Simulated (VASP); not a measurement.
# YHg (Pm-3m) in VASP: a series of runs

One crystal, YHg, is run at these levels: PBEsol+D4; tasks: single point.

All numbers are computed with VASP 6.6.1; they aren't measurements. Logs are shortened: lines on timing, memory, paths and dates and some standing lists are left out, and cuts for length are marked.

**1. The structure**

The structure is cubic, space group Pm-3m (No. 221). Conventional cell: a = 3.704 Å, b = 3.704 Å, c = 3.704 Å, α = 90.00°, β = 90.00°, γ = 90.00°. Around Y (site symmetry m-3m) lie 8 Hg at 3.21 Å. Hg (site symmetry m-3m) is surrounded by 8 Y at 3.21 Å.

**2. Single point, PBEsol+D4**

File INCAR:

```
SYSTEM = YHg
PREC = Accurate
ENCUT = 520
EDIFF = 1E-7
ISMEAR = -1
SIGMA = 0.1
LREAL = .FALSE.
LASPH = .TRUE.
NELM = 100
ALGO = Normal
ISIF = 2
LWAVE = .FALSE.
LCHARG = .FALSE.
GGA = PS
IVDW = 13
NBANDS = 18
```

File KPOINTS:

```
regular mesh
0
G
  6 6 6
  0 0 0
```

File POSCAR:

```
YHg
1.0
    3.7043715712      0.0000000000      0.0000000000
    0.0000000000      3.7043715712      0.0000000000
    0.0000000000      0.0000000000      3.7043715712
Y Hg
1 1
Direct
    0.5000000000      0.5000000000      0.5000000000
    0.0000000000      0.0000000000      0.0000000000
```

Potentials or basis: VASP PAW PBE potentials, release 64 (Y_sv, Hg).

On the command line:

```sh
$ cat potpaw_PBE.64/Y_sv/POTCAR potpaw_PBE.64/Hg/POTCAR > POTCAR
$ mpirun -np 1 vasp_std > vasp.out
```

OUTCAR:

```text
SYSTEM = YHg
   PREC = Accurate
   ENCUT = 520
   EDIFF = 1E-7
   ISMEAR = -1
   LREAL = .FALSE.
   LASPH = .TRUE.
   NELM = 100
   ISIF = 2
   GGA = PS
   IVDW = 13

 ion  position               nearest neighbor table
   1  0.500  0.500  0.500-   2 3.21   2 3.21   2 3.21   2 3.21   2 3.21   2 3.21   2 3.21   2 3.21

   2  0.000  0.000  0.000-   1 3.21   1 3.21   1 3.21   1 3.21   1 3.21   1 3.21   1 3.21   1 3.21

  LATTYP: Found a simple cubic cell.
 ALAT       =     3.7043715712

  Lattice vectors:

 A1 = (   3.7043715712,   0.0000000000,   0.0000000000)
 A2 = (   0.0000000000,   3.7043715712,   0.0000000000)
 A3 = (   0.0000000000,   0.0000000000,   3.7043715712)

Analysis of symmetry for initial positions (statically):
=====================================================================
 Subroutine PRICEL returns:
 Original cell was already a primitive cell.

 Routine SETGRP: Setting up the symmetry group for a
 simple cubic supercell.

 Subroutine GETGRP returns: Found 48 space group operations
 (whereof 48 operations were pure point group operations)
 out of a pool of 48 trial point group operations.

The static configuration has the point symmetry O_h .

Analysis of symmetry for dynamics (positions and initial velocities):
=====================================================================
 Subroutine PRICEL returns:
 Original cell was already a primitive cell.

 Routine SETGRP: Setting up the symmetry group for a
 simple cubic supercell.

 Subroutine GETGRP returns: Found 48 space group operations
 (whereof 48 operations were pure point group operations)
 out of a pool of 48 trial point group operations.

The dynamic configuration has the point symmetry O_h .

 Subroutine INISYM returns: Found 48 space group operations
 (whereof 48 operations are pure point group operations),
 and found     1 'primitive' translations

----------------------------------------------------------------------------------------

                                     Primitive cell

  volume of cell :      50.8328

  direct lattice vectors                    reciprocal lattice vectors
     3.704371571  0.000000000  0.000000000     0.269951321  0.000000000  0.000000000
     0.000000000  3.704371571  0.000000000     0.000000000  0.269951321  0.000000000
     0.000000000  0.000000000  3.704371571     0.000000000  0.000000000  0.269951321

  length of vectors
     3.704371571  3.704371571  3.704371571     0.269951321  0.269951321  0.269951321

[... 74 lines left out ...]
   NELM   =    100;   NELMIN=  2; NELMDL= -5     # of ELM steps
   EDIFF  = 0.1E-06   stopping-criterion for ELM
   LREAL  =      F    real-space projection
   EDIFFG = 0.1E-05   stopping-criterion for IOM
   NSW    =      0    number of steps for IOM
   IBRION =     -1    ionic relax: 0-MD 1-quasi-New 2-CG
   NFREE  =      0    steps in history (QN), initial steepest desc. (CG)
   ISIF   =      2    stress and relaxation
   ISYM   =      2    0-nonsym 1-usesym 2-fastsym
   POTIM  = 0.5000    time-step for ionic-motion
   TEBEG  =    0.0;   TEEND  =   0.0 temperature during run
   PSTRESS=    0.0 pullay stress
   NELECT =      23.0000    total number of electrons
   NUPDOWN=      -1.0000    fix difference up-down
   EMIN   =  10.00;   EMAX   =-10.00  energy-range for DOS
   EFERMI =   0.00;   METHOD = LEGACY
   ISMEAR =    -1;   SIGMA  =   0.10  broadening in eV -4-tet -1-fermi 0-gaus
   EFERMI_NEDOS =   21; number of points for ismear=-14 and -15
   IALGO  =     38    algorithm
   IMIX   =      4    mixing-type and parameters
     AMIX     =   0.40;   BMIX     =  1.00
     AMIX_MAG =   1.60;   BMIX_MAG =  1.00
  volume/ion in A,a.u.               =      25.42       171.52
  Fermi-wavevector in a.u.,A,eV,Ry     =   1.256810  2.375026 21.491367  1.579571
  Thomas-Fermi vector in A             =   2.390500
   LORBIT       =      0    0 simple, 1 ext, 2 COOP (PROOUT), +10 PAW based schemes
   GGA     = PS    functional components
   LHFCALC =     F    Hartree Fock is set to
   AEXX    =    0.0000 exact exchange contribution
   IVDW    =    13    specifies the selected vdW correction
   LEPSILON=     F    determine dielectric tensor
   LRPA    =     F    only Hartree local field effects (RPA)
 non-spin polarized calculation
  energy-cutoff  :      520.00
  volume of cell :       50.83
 maximum number of plane-waves:      1406
 NGX is ok and might be reduce to    28
   NGX = 13   NGY = 13   NGZ = 13

 number of electron      23.0000006 magnetization

 Free energy of the ion-electron system (eV)
  ---------------------------------------------------
  ext. energy  EPLUGINS =         0.00000000
  ---------------------------------------------------
  free energy    TOTEN  =        -8.64599251 eV

  energy without entropy =       -8.57892092  energy(sigma->0) =       -8.61245672

 E-fermi :   3.7949     XC(G=0): -10.6668

 val. band max:        3.7430280875   @ k =   0.5000   0.3333   0.0000
 cond. band min:       3.8141965497   @ k =   0.5000   0.0000   0.0000
 fundamental gap:      0.0711684622
 Fermi energy:         3.7948972192

 k-point     1 :       0.0000    0.0000    0.0000
  band No.  band energies     occupation
      1     -39.3434      2.00000
      2     -19.2440      2.00000
      3     -19.2440      2.00000
      4     -19.2440      2.00000
      5      -4.1670      2.00000
      6      -3.9395      2.00000
[... 397 lines left out ...]
      5      -3.7017      2.00000
      6      -3.7017      2.00000
[... 10 lines left out ...]
     17       9.0432      0.00000
     18       9.0432      0.00000

------------------------ aborting loop because EDIFF is reached ----------------------------------------

  DFT-D4 for vdW energy calculation

  Edisp (eV):   -0.43076

  FORCE on cell =-STRESS in cart. coord.  units (eV):
  Direction    XX          YY          ZZ          XY          YZ          ZX
  --------------------------------------------------------------------------------------
  -------------------------------------------------------------------------------------
  Total      -1.17644    -1.17644    -1.17644     0.00000     0.00000    -0.00000
  in kB     -37.07965   -37.07965   -37.07965     0.00000     0.00000    -0.00000
  external pressure =      -37.08 kB  Pullay stress =        0.00 kB

 VOLUME and BASIS-vectors are now :
 -----------------------------------------------------------------------------
  energy-cutoff  :      520.00
  volume of cell :       50.83
      direct lattice vectors                 reciprocal lattice vectors
     3.704371571  0.000000000  0.000000000     0.269951321  0.000000000  0.000000000
     0.000000000  3.704371571  0.000000000     0.000000000  0.269951321  0.000000000
     0.000000000  0.000000000  3.704371571     0.000000000  0.000000000  0.269951321

 POSITION                                       TOTAL-FORCE (eV/Angst)
 -----------------------------------------------------------------------------------
      1.85219      1.85219      1.85219         0.000000      0.000000      0.000000
      0.00000      0.00000      0.00000         0.000000      0.000000      0.000000
 -----------------------------------------------------------------------------------
    total drift:                               -0.000000      0.000000      0.000000

  FREE ENERGIE OF THE ION-ELECTRON SYSTEM (eV)
  ---------------------------------------------------
  free  energy   TOTEN  =        -9.0767566500 eV

  energy  without entropy=       -9.0096850583  energy(sigma->0) =       -9.04322085
```

OSZICAR:

```text
N       E                     dE             d eps       ncg     rms          rms(c)
DAV:   1     0.133374641132E+03    0.13337E+03   -0.11910E+04   728   0.123E+03
DAV:   2    -0.294148723492E+01   -0.13632E+03   -0.13217E+03   764   0.304E+02
DAV:   3    -0.899870645354E+01   -0.60572E+01   -0.60001E+01  1132   0.537E+01
DAV:   4    -0.917525998791E+01   -0.17655E+00   -0.17615E+00   880   0.608E+00
DAV:   5    -0.917690913927E+01   -0.16492E-02   -0.16488E-02   882   0.558E-01    0.284E+01
DAV:   6    -0.873663286990E+01    0.44028E+00   -0.75697E-01   812   0.767E+00    0.174E+01
DAV:   7    -0.865268328606E+01    0.83950E-01   -0.51748E-01   818   0.446E+00    0.292E+00
DAV:   8    -0.864763685199E+01    0.50464E-02   -0.33725E-02   788   0.129E+00    0.477E-01
DAV:   9    -0.864599002922E+01    0.16468E-02   -0.94305E-03   834   0.660E-01    0.108E-01
DAV:  10    -0.864598841329E+01    0.16159E-05   -0.40032E-04   886   0.111E-01    0.190E-02
DAV:  11    -0.864599211286E+01   -0.36996E-05   -0.10809E-05   836   0.242E-02    0.119E-02
DAV:  12    -0.864599279662E+01   -0.68376E-06   -0.78643E-07   952   0.673E-03    0.103E-02
DAV:  13    -0.864599241896E+01    0.37766E-06   -0.26545E-07   776   0.363E-03    0.211E-03
DAV:  14    -0.864599251425E+01   -0.95284E-07   -0.13985E-08   430   0.100E-03
   1 F= -.90767567E+01 E0= -.90432209E+01  d E =-.670716E-01
```

stdout:

```text
POSCAR found type information on POSCAR Y Hg
 POSCAR found :  2 types and       2 ions
 scaLAPACK will be used
 -----------------------------------------------------------------------------
|                                                                             |
|                                                                             |
|     You enforced a specific xc type in the INCAR file but a different       |
|     I HOPE YOU KNOW WHAT YOU ARE DOING!                                     |
|                                                                             |
 -----------------------------------------------------------------------------

 LDA part: xc-table for (Slater+PW92), standard interpolation
 POSCAR, INCAR and KPOINTS ok, starting setup
 FFT: planning ... GRIDC
 FFT: planning ... GRID_SOFT
 FFT: planning ... GRID
 WAVECAR not read
 entering main loop
```

Wall time 17 s (1 thread of Intel Xeon Platinum 8488C (Sapphire Rapids), shared host); peak memory 0.17 GiB.

Results:

| Item | Value |
| --- | --- |
| Free energy | -9.0768 eV |
| Pressure | -3.7 GPa |
| Band gap on the k mesh | none (metal or under the smearing width) |
| Dispersion energy per atom | -0.215 eV |

Levels at points of the mesh, in eV from the Fermi level:
| k point | band 8 | band 9 | band 10 | band 11 | band 12 | band 13 | band 14 | band 15 |
| --- | --- | --- | --- | --- | --- | --- | --- | --- |
| (0.00, 0.00, 0.00) | -7.18 | -7.18 | -7.18 | 0.23 | 0.23 | 3.73 | 3.73 | 3.73 |
| (0.50, 0.00, 0.00) | -7.29 | -7.12 | -5.03 | -3.64 | 0.02 | 1.02 | 1.02 | 3.51 |
| (0.50, 0.50, 0.00) | -7.43 | -6.79 | -4.56 | -0.59 | -0.59 | 0.46 | 2.80 | 2.80 |
| (0.50, 0.50, 0.50) | -6.77 | -6.77 | -2.01 | -1.97 | -1.97 | -1.97 | 4.79 | 4.79 |

Caveat: the PAW data sets were made with another functional, which shifts forces and pressure a little; pairwise dispersion overbinds metals, which lowers pressure and volume.

**3. Single point, PBEsol+D4**

This run uses another cell than the first one, of 25.91 Å³/atom, 1.020 times its volume.

File INCAR:

```
ALGO = Normal ; EDIFF = 1E-6
ENCUT = 520 ; GGA = PS
ISIF = 2 ; ISMEAR = -1
IVDW = 13 ; LASPH = T
LCHARG = F ; LREAL = F
LWAVE = F ; NBANDS = 18
NELM = 80 ; PREC = Accurate
SIGMA = 0.1
```

File KPOINTS:

```
k-points
0
Gamma
  6 6 6
```

File POSCAR:

```
YHg
1.0
    3.7284266061      0.0000000000      0.0000000000
    0.0000000000      3.7284266061      0.0000000000
    0.0000000000      0.0000000000      3.7284266061
Y Hg
1 1
Direct
    0.5000000000      0.5000000000      0.5000000000
    0.0000000000      0.0000000000      0.0000000000
```

Potentials or basis: VASP PAW PBE potentials, release 64 (Y_sv, Hg).

On the command line:

```sh
$ cat potpaw_PBE.64/Y_sv/POTCAR potpaw_PBE.64/Hg/POTCAR > POTCAR
$ mpirun -np 1 vasp_std > vasp.out
```

Run time: 15 s. Hardware: 1 thread of Intel Xeon Platinum 8488C (Sapphire Rapids), shared host; peak memory 0.18 GiB.

The run converged. Its results:

* Free energy: -9.0504 eV
* Pressure: -4.9 GPa
* Band gap on the k mesh: none (metal or under the smearing width)
* Dispersion energy per atom: -0.211 eV

Levels at points of the mesh, in eV from the Fermi level:
| k point | band 8 | band 9 | band 10 | band 11 | band 12 | band 13 | band 14 | band 15 |
| --- | --- | --- | --- | --- | --- | --- | --- | --- |
| (0.00, 0.00, 0.00) | -7.14 | -7.14 | -7.14 | 0.23 | 0.23 | 3.65 | 3.65 | 3.65 |
| (0.50, 0.00, 0.00) | -7.24 | -7.08 | -5.01 | -3.59 | 0.04 | 1.02 | 1.02 | 3.44 |
| (0.50, 0.50, 0.00) | -7.37 | -6.76 | -4.53 | -0.59 | -0.59 | 0.44 | 2.74 | 2.74 |
| (0.50, 0.50, 0.50) | -6.74 | -6.74 | -2.03 | -1.92 | -1.92 | -1.92 | 4.68 | 4.68 |

Caveat: the PAW data sets were made with another functional, which shifts forces and pressure a little; pairwise dispersion overbinds metals, which lowers pressure and volume.

**4. Single point, PBEsol+D4**

This run uses another cell than the first one, of 26.41 Å³/atom, 1.039 times its volume.

File INCAR:

```
  ALGO = Normal
  EDIFF = 1E-6
  ENCUT = 520
  GGA = PS
  ISIF = 2
  ISMEAR = -1
  IVDW = 13
  LASPH = True
  LCHARG = False
  LREAL = False
  LWAVE = False
  NBANDS = 18
  NELM = 80
  PREC = Accurate
  SIGMA = 0.1
```

KPOINTS is that of step 3.

File POSCAR:

```
YHg
1.0
    3.7521751865      0.0000000000      0.0000000000
    0.0000000000      3.7521751865      0.0000000000
    0.0000000000      0.0000000000      3.7521751865
Y Hg
1 1
Direct
    0.5000000000      0.5000000000      0.5000000000
    0.0000000000      0.0000000000      0.0000000000
```

Potentials or basis: VASP PAW PBE potentials, release 64 (Y_sv, Hg).

On the command line:

```sh
$ cat potpaw_PBE.64/Y_sv/POTCAR potpaw_PBE.64/Hg/POTCAR > POTCAR
$ mpirun -np 1 vasp_std > vasp.out
```

OUTCAR:

```text
EDIFF = 1E-6
   ENCUT = 520
   GGA = PS
   ISIF = 2
   ISMEAR = -1
   IVDW = 13
   LASPH = True
   LREAL = False
   NELM = 80
   PREC = Accurate

 ion  position               nearest neighbor table
   1  0.500  0.500  0.500-   2 3.25   2 3.25   2 3.25   2 3.25   2 3.25   2 3.25   2 3.25   2 3.25

   2  0.000  0.000  0.000-   1 3.25   1 3.25   1 3.25   1 3.25   1 3.25   1 3.25   1 3.25   1 3.25

  LATTYP: Found a simple cubic cell.
 ALAT       =     3.7521751865

  Lattice vectors:

 A1 = (   3.7521751865,   0.0000000000,   0.0000000000)
 A2 = (   0.0000000000,   3.7521751865,   0.0000000000)
 A3 = (   0.0000000000,   0.0000000000,   3.7521751865)

Analysis of symmetry for initial positions (statically):
=====================================================================
 Subroutine PRICEL returns:
 Original cell was already a primitive cell.

 Routine SETGRP: Setting up the symmetry group for a
 simple cubic supercell.

 Subroutine GETGRP returns: Found 48 space group operations
 (whereof 48 operations were pure point group operations)
 out of a pool of 48 trial point group operations.

The static configuration has the point symmetry O_h .
[... 154 lines left out ...]

  energy without entropy =       -8.53651312  energy(sigma->0) =       -8.56969680

 E-fermi :   3.5436     XC(G=0): -10.4861

 val. band max:        3.4828395173   @ k =   0.5000   0.3333   0.0000
 cond. band min:       3.6023998939   @ k =   0.5000   0.0000   0.0000
 fundamental gap:      0.1195603766
 Fermi energy:         3.5436389533

 k-point     1 :       0.0000    0.0000    0.0000
  band No.  band energies     occupation
      1     -39.7092      2.00000
      2     -19.6070      2.00000
      3     -19.6070      2.00000
      4     -19.6070      2.00000
      5      -4.2265      2.00000
      6      -4.0498      2.00000
[... 397 lines left out ...]
      5      -3.8514      2.00000
      6      -3.8514      2.00000
[... 10 lines left out ...]
     17       8.5510      0.00000
     18       8.5510      0.00000

------------------------ aborting loop because EDIFF is reached ----------------------------------------

  DFT-D4 for vdW energy calculation

  Edisp (eV):   -0.41444

  FORCE on cell =-STRESS in cart. coord.  units (eV):
  Direction    XX          YY          ZZ          XY          YZ          ZX
  --------------------------------------------------------------------------------------
  -------------------------------------------------------------------------------------
  Total      -1.93315    -1.93315    -1.93315     0.00000     0.00000    -0.00000
  in kB     -58.63097   -58.63097   -58.63097     0.00000     0.00000    -0.00000
  external pressure =      -58.63 kB  Pullay stress =        0.00 kB

 VOLUME and BASIS-vectors are now :
 -----------------------------------------------------------------------------
  energy-cutoff  :      520.00
  volume of cell :       52.83
      direct lattice vectors                 reciprocal lattice vectors
     3.752175187  0.000000000  0.000000000     0.266512076  0.000000000  0.000000000
     0.000000000  3.752175187  0.000000000     0.000000000  0.266512076  0.000000000
     0.000000000  0.000000000  3.752175187     0.000000000  0.000000000  0.266512076

 POSITION                                       TOTAL-FORCE (eV/Angst)
 -----------------------------------------------------------------------------------
      1.87609      1.87609      1.87609         0.000000      0.000000      0.000000
      0.00000      0.00000      0.00000         0.000000      0.000000      0.000000
 -----------------------------------------------------------------------------------
    total drift:                               -0.000000      0.000000      0.000000

  FREE ENERGIE OF THE ION-ELECTRON SYSTEM (eV)
  ---------------------------------------------------
  free  energy   TOTEN  =        -9.0173199377 eV

  energy  without entropy=       -8.9509525933  energy(sigma->0) =       -8.98413627
```

OSZICAR:

```text
N       E                     dE             d eps       ncg     rms          rms(c)
DAV:   1     0.135613769277E+03    0.13561E+03   -0.11620E+04   720   0.121E+03
DAV:   2    -0.252960883581E+01   -0.13814E+03   -0.13432E+03   792   0.307E+02
DAV:   3    -0.895378127621E+01   -0.64242E+01   -0.63733E+01  1104   0.541E+01
DAV:   4    -0.914357410596E+01   -0.18979E+00   -0.18920E+00   868   0.650E+00
DAV:   5    -0.914649487973E+01   -0.29208E-02   -0.29180E-02   942   0.686E-01    0.267E+01
DAV:   6    -0.869714474988E+01    0.44935E+00   -0.74784E-01   804   0.742E+00    0.166E+01
DAV:   7    -0.861099896598E+01    0.86146E-01   -0.56573E-01   820   0.457E+00    0.280E+00
DAV:   8    -0.860428122737E+01    0.67177E-02   -0.39326E-02   778   0.137E+00    0.445E-01
DAV:   9    -0.860288313691E+01    0.13981E-02   -0.88232E-03   856   0.633E-01    0.118E-01
DAV:  10    -0.860287533269E+01    0.78042E-05   -0.36501E-04   886   0.108E-01    0.335E-02
DAV:  11    -0.860288008793E+01   -0.47552E-05   -0.12830E-05   848   0.281E-02    0.835E-03
DAV:  12    -0.860288046747E+01   -0.37954E-06   -0.82784E-07   534   0.688E-03
   1 F= -.90173199E+01 E0= -.89841363E+01  d E =-.663673E-01
```

Run time: 14 s. Hardware: 1 thread of Intel Xeon Platinum 8488C (Sapphire Rapids), shared host; peak memory 0.18 GiB.

Results:

| Quantity | Value |
| --- | --- |
| Free energy | -9.0173 eV |
| Pressure | -5.9 GPa |
| Band gap on the k mesh | none (metal or under the smearing width) |
| Dispersion energy per atom | -0.207 eV |

Levels at points of the mesh, in eV from the Fermi level:
```tsv
k point	band 8	band 9	band 10	band 11	band 12	band 13	band 14	band 15
(0.00, 0.00, 0.00)	-7.09	-7.09	-7.09	0.22	0.22	3.57	3.57	3.57
(0.50, 0.00, 0.00)	-7.20	-7.04	-4.99	-3.54	0.06	1.01	1.01	3.38
(0.50, 0.50, 0.00)	-7.32	-6.73	-4.49	-0.59	-0.59	0.41	2.68	2.68
(0.50, 0.50, 0.50)	-6.72	-6.72	-2.06	-1.86	-1.86	-1.86	4.58	4.58
```

Caveat: the PAW data sets were made with another functional, which shifts forces and pressure a little; pairwise dispersion overbinds metals, which lowers pressure and volume. The run has no spin-orbit coupling, so splittings on Hg are missing.

**5. The runs side by side**

| cell | gap on the mesh (eV) | pressure (GPa) |
| --- | --- | --- |
| Pm-3m, 25.42 Å³/atom | none | -3.7 |
| Pm-3m, 25.91 Å³/atom | none | -4.9 |
| Pm-3m, 26.41 Å³/atom | none | -5.9 |

Alike in all rows: task single point; level PBEsol+D4; potentials or basis VASP PAW PBE potentials, release 64 (Y_sv, Hg); no spin polarisation; k mesh 6 × 6 × 6; cutoff (eV) 520; smearing fermi-dirac 0.1 eV.

Every run on the cell as given and a fine mesh finds a metal.

Caveats: the PAW data sets were made with another functional, which shifts forces and pressure a little; pairwise dispersion overbinds metals, which lowers pressure and volume.

Total energies depend on the potentials used, so only differences within one code and one set of settings carry meaning.
